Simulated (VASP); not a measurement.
# TaAs: structure and properties in VASP

How well does r2SCAN reproduce what experiment finds for TaAs? The cell is relaxed first, and properties follow on it. The steps: relaxing cell and atoms (r2SCAN), single point with fields (r2SCAN), band structure (r2SCAN), density of states (r2SCAN), zone-centre phonons (r2SCAN), field gradients at the nuclei (r2SCAN) and bands along the symmetry lines (r2SCAN) with a changed input. The start is a computed cell from the Materials Project.

Main program and level: VASP 6.6.1; r2SCAN; plane waves and PAW (Ta_pv, As).

Experimental background.

“Comparative 181Ta-NQR Study of Weyl Monopnictides TaAs and TaP: Relevance of Weyl Fermion Excitations” (2023, arxiv:2307.16009) reports for TaAs, tetragonal I4_1md, by synchrotron powder XRD (powder from transport-grown crystals, 80 K): lattice constant a 3.43349 Å; lattice constant c 11.633 Å.

This is a report of a sequence of runs, with most program output left out.

### Step 1. Set-up

Before any relaxation, the start is as follows. It takes space group I4_1md (No. 109, tetragonal). Conventional cell: a = 3.444 Å, b = 3.444 Å, c = 11.736 Å, α = 90.00°, β = 90.00°, γ = 90.00°. Nearest to Ta lie 6 As at 2.61 to 2.62 Å. Nearest to As lie 6 Ta at 2.61 to 2.62 Å. Farther neighbours are not listed.

As a file:

```xyz
4
Lattice="-1.7218 1.7218 5.8679 1.7218 -1.7218 5.8679 1.7218 1.7218 -5.8679" Properties=species:S:1:pos:R:3 pbc="T T T"
Ta    1.7218    0.0000    5.8676
Ta    0.0000    0.0000    8.8015
As    1.7218    0.0000    0.9698
As    0.0000    0.0000    3.9037
```

### Step 2. Relaxing cell and atoms (r2SCAN)

Properties are meant for the cell that this level of theory prefers, so cell and atoms are relaxed first (ISIF = 3) until forces and stress are small; EDIFFG sets the threshold. r2SCAN adds the kinetic-energy density, costs more than a GGA and is run with LASPH.

Contents of INCAR:

```
SYSTEM = TaAs
PREC = Accurate
ENCUT = 400
EDIFF = 1E-06
NELM = 100
ISMEAR = 0
SIGMA = 0.05
LREAL = .FALSE.
ALGO = Normal
METAGGA = R2SCAN
LASPH = .TRUE.
NBANDS = 22
LORBIT = 11
LWAVE = .FALSE.
LCHARG = .FALSE.
KPAR = 4
IBRION = 2
NSW = 60
ISIF = 3
EDIFFG = -0.01
```

Contents of POSCAR:

```
TaAs
1.0
   -1.7218133622      1.7218133622      5.8679415361
    1.7218133622     -1.7218133622      5.8679415361
    1.7218133622      1.7218133622     -5.8679415361
Ta As
2 2
Direct
    0.4999673000      0.9999673000      0.5000000000
    0.7499673000      0.7499673000      0.0000000000
    0.0826321200      0.5826321200      0.5000000000
    0.3326321200      0.3326321200      0.0000000000
```

Contents of KPOINTS:

```
Automatic mesh
0
Gamma
11 11 11
0 0 0
```

The projector-augmented-wave data sets are Ta_pv and As (PBE family, release 64).

Started as:

```sh
mpirun -np 4 vasp_std
```

The job ended after 6.1 min (4 MPI ranks of Intel Xeon 6975P-C (Granite Rapids), shared host; peak memory 1.4 GiB).

The PAW data sets were made with PBE, which is usual practice but a small mismatch for other functionals. The electron count would fill whole bands, but the bands touch or overlap. That can be a semimetal, a small gap that the functional closes or, with several bands partly filled, an ordinary metal. The run keeps the 8 symmetry operations of its start, so it cannot find a distortion of lower symmetry.

Little changed from the start: no atom moved by 0.005 Å and no cell edge by 0.1 %.

Numbers from this step:

| Quantity | Value |
| --- | --- |
| electrons | 32 |
| bands | 22 |
| irreducible k-points | 126 |
| symmetry operations | 8 |
| free energy (TOTEN) | -129.0828 eV |
| energy at zero smearing | -129.0825 eV |
| Fermi energy | 6.934 eV |
| pressure | 0.04038 GPa |
| metallic, judged on the points sampled | yes |
| SCF cycles over all ionic steps | 25 |

It ends with a largest force of 0.005 eV/Å and a pressure of 0.04 GPa.

### Step 3. Single point with fields (r2SCAN)

The relaxed cell gets a fresh self-consistent run, on a basis set for its own volume, to fix the density and to check the remaining stress.

Edit INCAR of step 2 so:

```diff
@@ -14,7 +14,5 @@
 LWAVE = .FALSE.
-LCHARG = .FALSE.
-KPAR = 4
-IBRION = 2
-NSW = 60
-ISIF = 3
-EDIFFG = -0.01
+LCHARG = .TRUE.
+ISIF = 2
+LELF = .TRUE.
+LVHAR = .TRUE.
```

Contents of POSCAR:

```
TaAs
1.0
   -1.7216690519      1.7216690519      5.8653217915
    1.7216690519     -1.7216690519      5.8653217915
    1.7216690519      1.7216690519     -5.8653217915
Ta As
2 2
Direct
    0.4999798147      0.9999798147      0.5000000000
    0.7499798147      0.7499798147      0.0000000000
    0.0826196053      0.5826196053      0.5000000000
    0.3326196053      0.3326196053      0.0000000000
```

KPOINTS is that of step 2.

Started as:

```sh
mpirun -np 4 vasp_std
```

Elapsed: 3 min, on 4 MPI ranks; peak memory 0.83 GiB.

Numbers from this step:

| Item | Value |
| --- | --- |
| SCF cycles | 13 |
| bands | 24 |
| energy at zero smearing | -129.0824 eV |
| pressure | 0.03474 GPa |

Valence electrons inside each PAW sphere by angular momentum. Sphere charges, by row:

| atom | s (e) | p (e) | d (e) | tot (e) |
| --- | --- | --- | --- | --- |
| Ta1 | 0.282 | 6.165 | 2.386 | 8.833 |
| Ta2 | 0.282 | 6.165 | 2.386 | 8.833 |
| As3 | 1.191 | 1.723 | 0.085 | 2.999 |
| As4 | 1.191 | 1.723 | 0.085 | 2.999 |

Electrostatic potential energy in the ac plane of the conventional cell at fractional y = 0.000, with atoms of Ta and As within 0.2 Å of it. With pseudopotentials it is smooth inside the atoms' cores, unlike the true potential.

Ten even steps from '0' (-44 eV) to '9' (3 eV), each cell a mean:
```
99999999999999
99999888899999
99986311247899
99861035203899
99873012104899
99988543468999
99999999999999
99999999999999
99999999999999
77889999999887
55678999987655
34567899986544
44567899986554
66678999998766
88899999999988
99998877788999
99876555566789
98765443455689
99865544456789
88877666667888
12478888888631
52037999986103
21048999987201
34689999998754
```
Columns run along a (3.4 Å; values clipped at the 3rd and 97th percentile), rows up along c (11.7 Å), edges of the conventional cell, whose origin can differ from the input's. Atoms in or near the plane, at fractional coordinates: Ta at (0.50, 0.25), Ta at (0.00, 0.50), As at (0.50, 0.83), As at (0.00, 0.08).

ELF in the ac plane of the conventional cell at fractional y = 0.000, with atoms of Ta and As within 0.2 Å of it. It is the smooth field of the valence electrons, not physical close to the nuclei.

Values, 24 rows by 14 columns, each cell a mean:
```
0.38 0.37 0.35 0.34 0.36 0.42 0.48 0.49 0.46 0.39 0.34 0.34 0.36 0.37
0.07 0.09 0.16 0.31 0.50 0.65 0.73 0.76 0.71 0.60 0.43 0.24 0.12 0.08
0.07 0.14 0.34 0.55 0.69 0.74 0.75 0.75 0.75 0.73 0.65 0.48 0.24 0.10
0.18 0.32 0.57 0.72 0.74 0.64 0.50 0.43 0.55 0.70 0.75 0.68 0.47 0.25
0.32 0.45 0.68 0.80 0.81 0.72 0.58 0.51 0.62 0.77 0.81 0.77 0.59 0.39
0.39 0.45 0.59 0.71 0.76 0.74 0.70 0.68 0.71 0.75 0.74 0.68 0.54 0.43
0.44 0.44 0.43 0.43 0.42 0.41 0.39 0.38 0.40 0.42 0.43 0.43 0.44 0.44
0.56 0.51 0.40 0.27 0.16 0.10 0.08 0.07 0.08 0.12 0.20 0.32 0.45 0.53
0.52 0.48 0.38 0.25 0.15 0.09 0.07 0.06 0.07 0.11 0.18 0.29 0.42 0.50
0.33 0.30 0.23 0.17 0.15 0.16 0.16 0.16 0.16 0.15 0.15 0.19 0.26 0.32
0.35 0.37 0.35 0.24 0.15 0.19 0.27 0.30 0.25 0.16 0.18 0.29 0.36 0.36
0.04 0.11 0.33 0.37 0.23 0.20 0.32 0.37 0.27 0.18 0.28 0.39 0.24 0.08
0.12 0.21 0.37 0.38 0.24 0.24 0.37 0.43 0.33 0.20 0.29 0.41 0.32 0.17
0.34 0.34 0.33 0.29 0.30 0.42 0.53 0.56 0.50 0.37 0.28 0.30 0.34 0.34
0.18 0.20 0.26 0.35 0.44 0.50 0.52 0.52 0.52 0.49 0.41 0.31 0.23 0.19
0.22 0.23 0.24 0.25 0.26 0.29 0.32 0.33 0.31 0.28 0.26 0.25 0.24 0.22
0.23 0.20 0.15 0.17 0.27 0.35 0.35 0.35 0.36 0.34 0.23 0.14 0.17 0.22
0.30 0.23 0.15 0.27 0.39 0.24 0.08 0.05 0.12 0.33 0.37 0.21 0.17 0.26
0.49 0.40 0.25 0.29 0.40 0.31 0.17 0.12 0.20 0.36 0.37 0.25 0.30 0.44
0.76 0.72 0.58 0.41 0.33 0.33 0.33 0.34 0.33 0.33 0.35 0.46 0.64 0.73
0.75 0.78 0.79 0.72 0.55 0.33 0.21 0.18 0.24 0.41 0.61 0.76 0.79 0.76
0.44 0.56 0.72 0.76 0.70 0.49 0.29 0.23 0.35 0.59 0.73 0.76 0.66 0.51
0.51 0.60 0.73 0.76 0.69 0.50 0.31 0.25 0.36 0.58 0.73 0.77 0.69 0.57
0.69 0.70 0.71 0.66 0.56 0.42 0.34 0.31 0.36 0.47 0.60 0.69 0.71 0.70
```
Columns run along a (3.4 Å), rows up along c (11.7 Å), edges of the conventional cell, whose origin can differ from the input's. Atoms in or near the plane, at fractional coordinates: Ta at (0.50, 0.25), Ta at (0.00, 0.50), As at (0.50, 0.83), As at (0.00, 0.08).

Valence density in the ac plane of the conventional cell at fractional y = 0.000, with atoms of Ta and As within 0.2 Å of it. It is the smooth field of the valence electrons, not physical close to the nuclei.

Ten even steps from '_' (-0.1 e/Å³) to '@' (4.1 e/Å³), each cell a mean:
```
____________________________
__________..........________
________..............______
______......______......____
____........____........____
______..................____
____________________________
____________________________
____________________________
....____________________....
++==::..____________....--==
@@@@**--..________....==##@@
@@##++::..__________..--**%%
--::....______________..::--
____________________________
__________........__________
______....--==++==::..______
______..==##@@@@%%**--..____
____....--**%%%%##++::..____
..........::----::::........
............______..........
____........______........__
__........________........__
..........__________........
```
Columns run along a (3.4 Å), rows up along c (11.7 Å), edges of the conventional cell, whose origin can differ from the input's. Atoms in or near the plane, at fractional coordinates: Ta at (0.50, 0.25), Ta at (0.00, 0.50), As at (0.50, 0.83), As at (0.00, 0.08).

In this run the pressure is 0.03 GPa, small enough to go on; single stress components reach 0.07 GPa.

### Step 4. Band structure (r2SCAN)

Levels along the symmetry lines show where the bands peak and cross; KPOINTS_OPT computes them in the converged potential.

Contents of INCAR:

```
SYSTEM = TaAs
PREC = Accurate
ENCUT = 400
EDIFF = 1E-06
NELM = 100
ISMEAR = 0
SIGMA = 0.05
LREAL = .FALSE.
ALGO = Normal
METAGGA = R2SCAN
LASPH = .TRUE.
NBANDS = 30
LORBIT = 11
LWAVE = .FALSE.
LCHARG = .FALSE.
KPAR = 4
```

POSCAR is that of step 3.

KPOINTS is that of step 3.

Contents of KPOINTS_OPT:

```
Line mode
16
Line-mode
Reciprocal
  0.00000000   0.00000000   0.00000000 GAMMA
  0.00000000   0.00000000   0.50000000 X

  0.00000000   0.00000000   0.50000000 X
 -0.04308099   0.04308099   0.50000000 Y

 -0.04308099   0.04308099   0.50000000 Y
 -0.27154049   0.27154049   0.27154049 S

 -0.27154049   0.27154049   0.27154049 S
  0.00000000   0.00000000   0.00000000 GAMMA

  0.00000000   0.00000000   0.00000000 GAMMA
  0.50000000   0.50000000  -0.50000000 Z

  0.50000000   0.50000000  -0.50000000 Z
  0.27154049   0.72845951  -0.27154049 S1

  0.27154049   0.72845951  -0.27154049 S1
  0.00000000   0.50000000   0.00000000 N

  0.00000000   0.50000000   0.00000000 N
  0.25000000   0.25000000   0.25000000 P

  0.25000000   0.25000000   0.25000000 P
  0.50000000   0.50000000  -0.04308099 Y1

  0.50000000   0.50000000  -0.04308099 Y1
  0.50000000   0.50000000  -0.50000000 Z

  0.00000000   0.00000000   0.50000000 X
  0.25000000   0.25000000   0.25000000 P
```

Started as:

```sh
mpirun -np 4 vasp_std
```

Run time: 5.8 min. Hardware: 4 MPI ranks; peak memory 1.8 GiB; 23 min of CPU time.

Spin-orbit coupling is off here; it can split and shift levels that hold much weight on Ta by tenths of an eV or more.

This step gave:

```yaml
scf_cycles: 12
bands: 30
pressure: 0.03143 GPa
```

Electronic bands along the path, in eV, zero at the Fermi level; # counts the bands kept in this run:

| point | #5 | #6 | #7 | #8 | #9 | #10 | #11 | #12 |
| --- | --- | --- | --- | --- | --- | --- | --- | --- |
| Γ | -2.46 | -2.05 | -1.80 | -1.80 | 0.95 | 1.65 | 2.48 | 3.20 |
| 0.47 of the way | -3.82 | -2.11 | -1.04 | -0.71 | 0.09 | 0.90 | 1.99 | 3.33 |
| X | -3.46 | -3.46 | -1.26 | -1.26 | 2.99 | 2.99 | 3.22 | 3.22 |
| 0.53 of the way | -3.45 | -3.45 | -1.27 | -1.27 | 2.93 | 2.93 | 3.21 | 3.21 |
| Y | -3.44 | -3.44 | -1.28 | -1.28 | 2.82 | 2.82 | 3.16 | 3.16 |
| 0.47 of the way | -3.26 | -3.12 | -1.46 | -1.12 | 1.46 | 2.50 | 2.72 | 2.79 |
| S | -2.61 | -2.61 | -1.88 | -0.09 | 0.05 | 1.79 | 2.29 | 2.68 |
| 0.47 of the way | -2.25 | -1.82 | -1.78 | -0.86 | 0.37 | 1.11 | 1.60 | 2.33 |
| Γ | -2.46 | -2.05 | -1.80 | -1.80 | 0.95 | 1.65 | 2.48 | 3.20 |
| 0.47 of the way | -2.69 | -2.32 | -1.46 | -1.46 | 1.03 | 1.55 | 2.80 | 2.81 |
| Z | -2.90 | -2.90 | -1.10 | -1.10 | 1.28 | 1.28 | 2.41 | 2.41 |
| 0.53 of the way | -3.04 | -2.39 | -1.95 | 0.04 | 0.22 | 1.20 | 2.25 | 2.32 |
| S1 | -2.61 | -2.61 | -1.88 | -0.09 | 0.05 | 1.79 | 2.29 | 2.68 |
| 0.47 of the way | -2.61 | -2.52 | -1.80 | -0.15 | 0.02 | 1.62 | 2.37 | 2.65 |
| N | -2.62 | -2.52 | -1.67 | -0.33 | 0.14 | 1.45 | 2.41 | 2.61 |
| 0.47 of the way | -3.25 | -3.17 | -1.37 | -1.14 | 1.13 | 2.42 | 2.81 | 3.23 |
| P | -3.47 | -3.47 | -1.26 | -1.26 | 3.00 | 3.00 | 3.21 | 3.21 |
| 0.47 of the way | -3.47 | -3.46 | -1.30 | -1.24 | 2.91 | 2.98 | 3.21 | 3.22 |
| Y1 | -3.44 | -3.44 | -1.28 | -1.28 | 2.82 | 2.82 | 3.16 | 3.16 |
| 0.47 of the way | -3.25 | -3.25 | -1.30 | -1.30 | 1.80 | 1.80 | 2.36 | 2.36 |
| Z | -2.90 | -2.90 | -1.10 | -1.10 | 1.28 | 1.28 | 2.41 | 2.41 |
| jump to X | -3.46 | -3.46 | -1.26 | -1.26 | 2.99 | 2.99 | 3.22 | 3.22 |
| 0.47 of the way | -3.47 | -3.47 | -1.26 | -1.26 | 3.00 | 3.00 | 3.22 | 3.22 |
| P | -3.47 | -3.47 | -1.26 | -1.26 | 3.00 | 3.00 | 3.21 | 3.21 |

Of the projections kept (Ta, As), the largest for each band there, as a share of the weight inside these atoms' spheres; weight between the spheres isn't counted:

| point | #5 | #6 | #7 | #8 | #9 | #10 | #11 | #12 |
| --- | --- | --- | --- | --- | --- | --- | --- | --- |
| Γ | Ta 0.95 | Ta 0.91 | Ta 0.51 | Ta 0.51 | Ta 0.94 | Ta 0.97 | Ta 0.89 | Ta 0.69 |
| X | As 0.54 | As 0.54 | Ta 0.88 | Ta 0.88 | Ta 0.97 | Ta 0.97 | Ta 0.97 | Ta 0.97 |
| Y | As 0.54 | As 0.54 | Ta 0.89 | Ta 0.89 | Ta 0.96 | Ta 0.96 | Ta 0.95 | Ta 0.95 |
| S | Ta 0.61 | Ta 0.58 | Ta 0.85 | Ta 0.93 | Ta 0.71 | Ta 0.95 | Ta 0.88 | Ta 0.89 |
| Γ | Ta 0.95 | Ta 0.91 | Ta 0.51 | Ta 0.51 | Ta 0.94 | Ta 0.97 | Ta 0.89 | Ta 0.69 |
| Z | Ta 0.92 | Ta 0.92 | As 0.83 | As 0.83 | Ta 0.95 | Ta 0.95 | Ta 0.98 | Ta 0.98 |

There is no gap at this level; the bands overlap by 0.08 eV. Semilocal levels underestimate gaps, so a small one may be lost here.

### Step 5. Density of states (r2SCAN)

A density of states needs more k-points than a total energy, and tetrahedra (ISMEAR = -5) or a smearing that fits the mesh; LORBIT projects the states on the PAW spheres. The mesh is finer than in the run before.

Edit INCAR of step 4 so:

```diff
@@ -5,3 +5,3 @@
 NELM = 100
-ISMEAR = 0
+ISMEAR = -5
 SIGMA = 0.05
@@ -16 +16,2 @@
 KPAR = 4
+NEDOS = 2001
```

POSCAR is that of step 4.

Contents of KPOINTS:

```
Automatic mesh
0
Gamma
16 16 16
0 0 0
```

Started as:

```sh
mpirun -np 4 vasp_std
```

It took 10 min on 4 MPI ranks; peak memory 2.3 GiB.

With tetrahedra the forces and stress of a metal are not exact derivatives of the energy.

This step gave:

| Quantity | Value |
| --- | --- |
| SCF cycles | 14 |
| irreducible k-points | 349 |
| free energy (TOTEN) | -129.0861 eV |
| Fermi energy | 6.961 eV |
| pressure | 0.009430 GPa |
| DOS at the Fermi level, one point of the energy grid | 0.01837 states/eV/cell |

(Part 1 of 2 ends here.)

[Lines on the potential files, build, host, timing and source positions are cut from VASP's logs without a mark.]

[Logs are printed without paths, hosts, clocks, repeated set-up lines and the standing remarks that a program may print on its own settings, such as how far it seeks lower states.]

[Hosts, paths, dates, database ids (printed as entryN), source tags and the programs' standing remarks are cut or masked in the printed files.]

[A measured line is paired with the nearest computed mode of its activity, which favours agreement.]

[In band tables of VASP the shares of atoms and orbitals are scaled to a sum of 1 inside the atoms' spheres.]
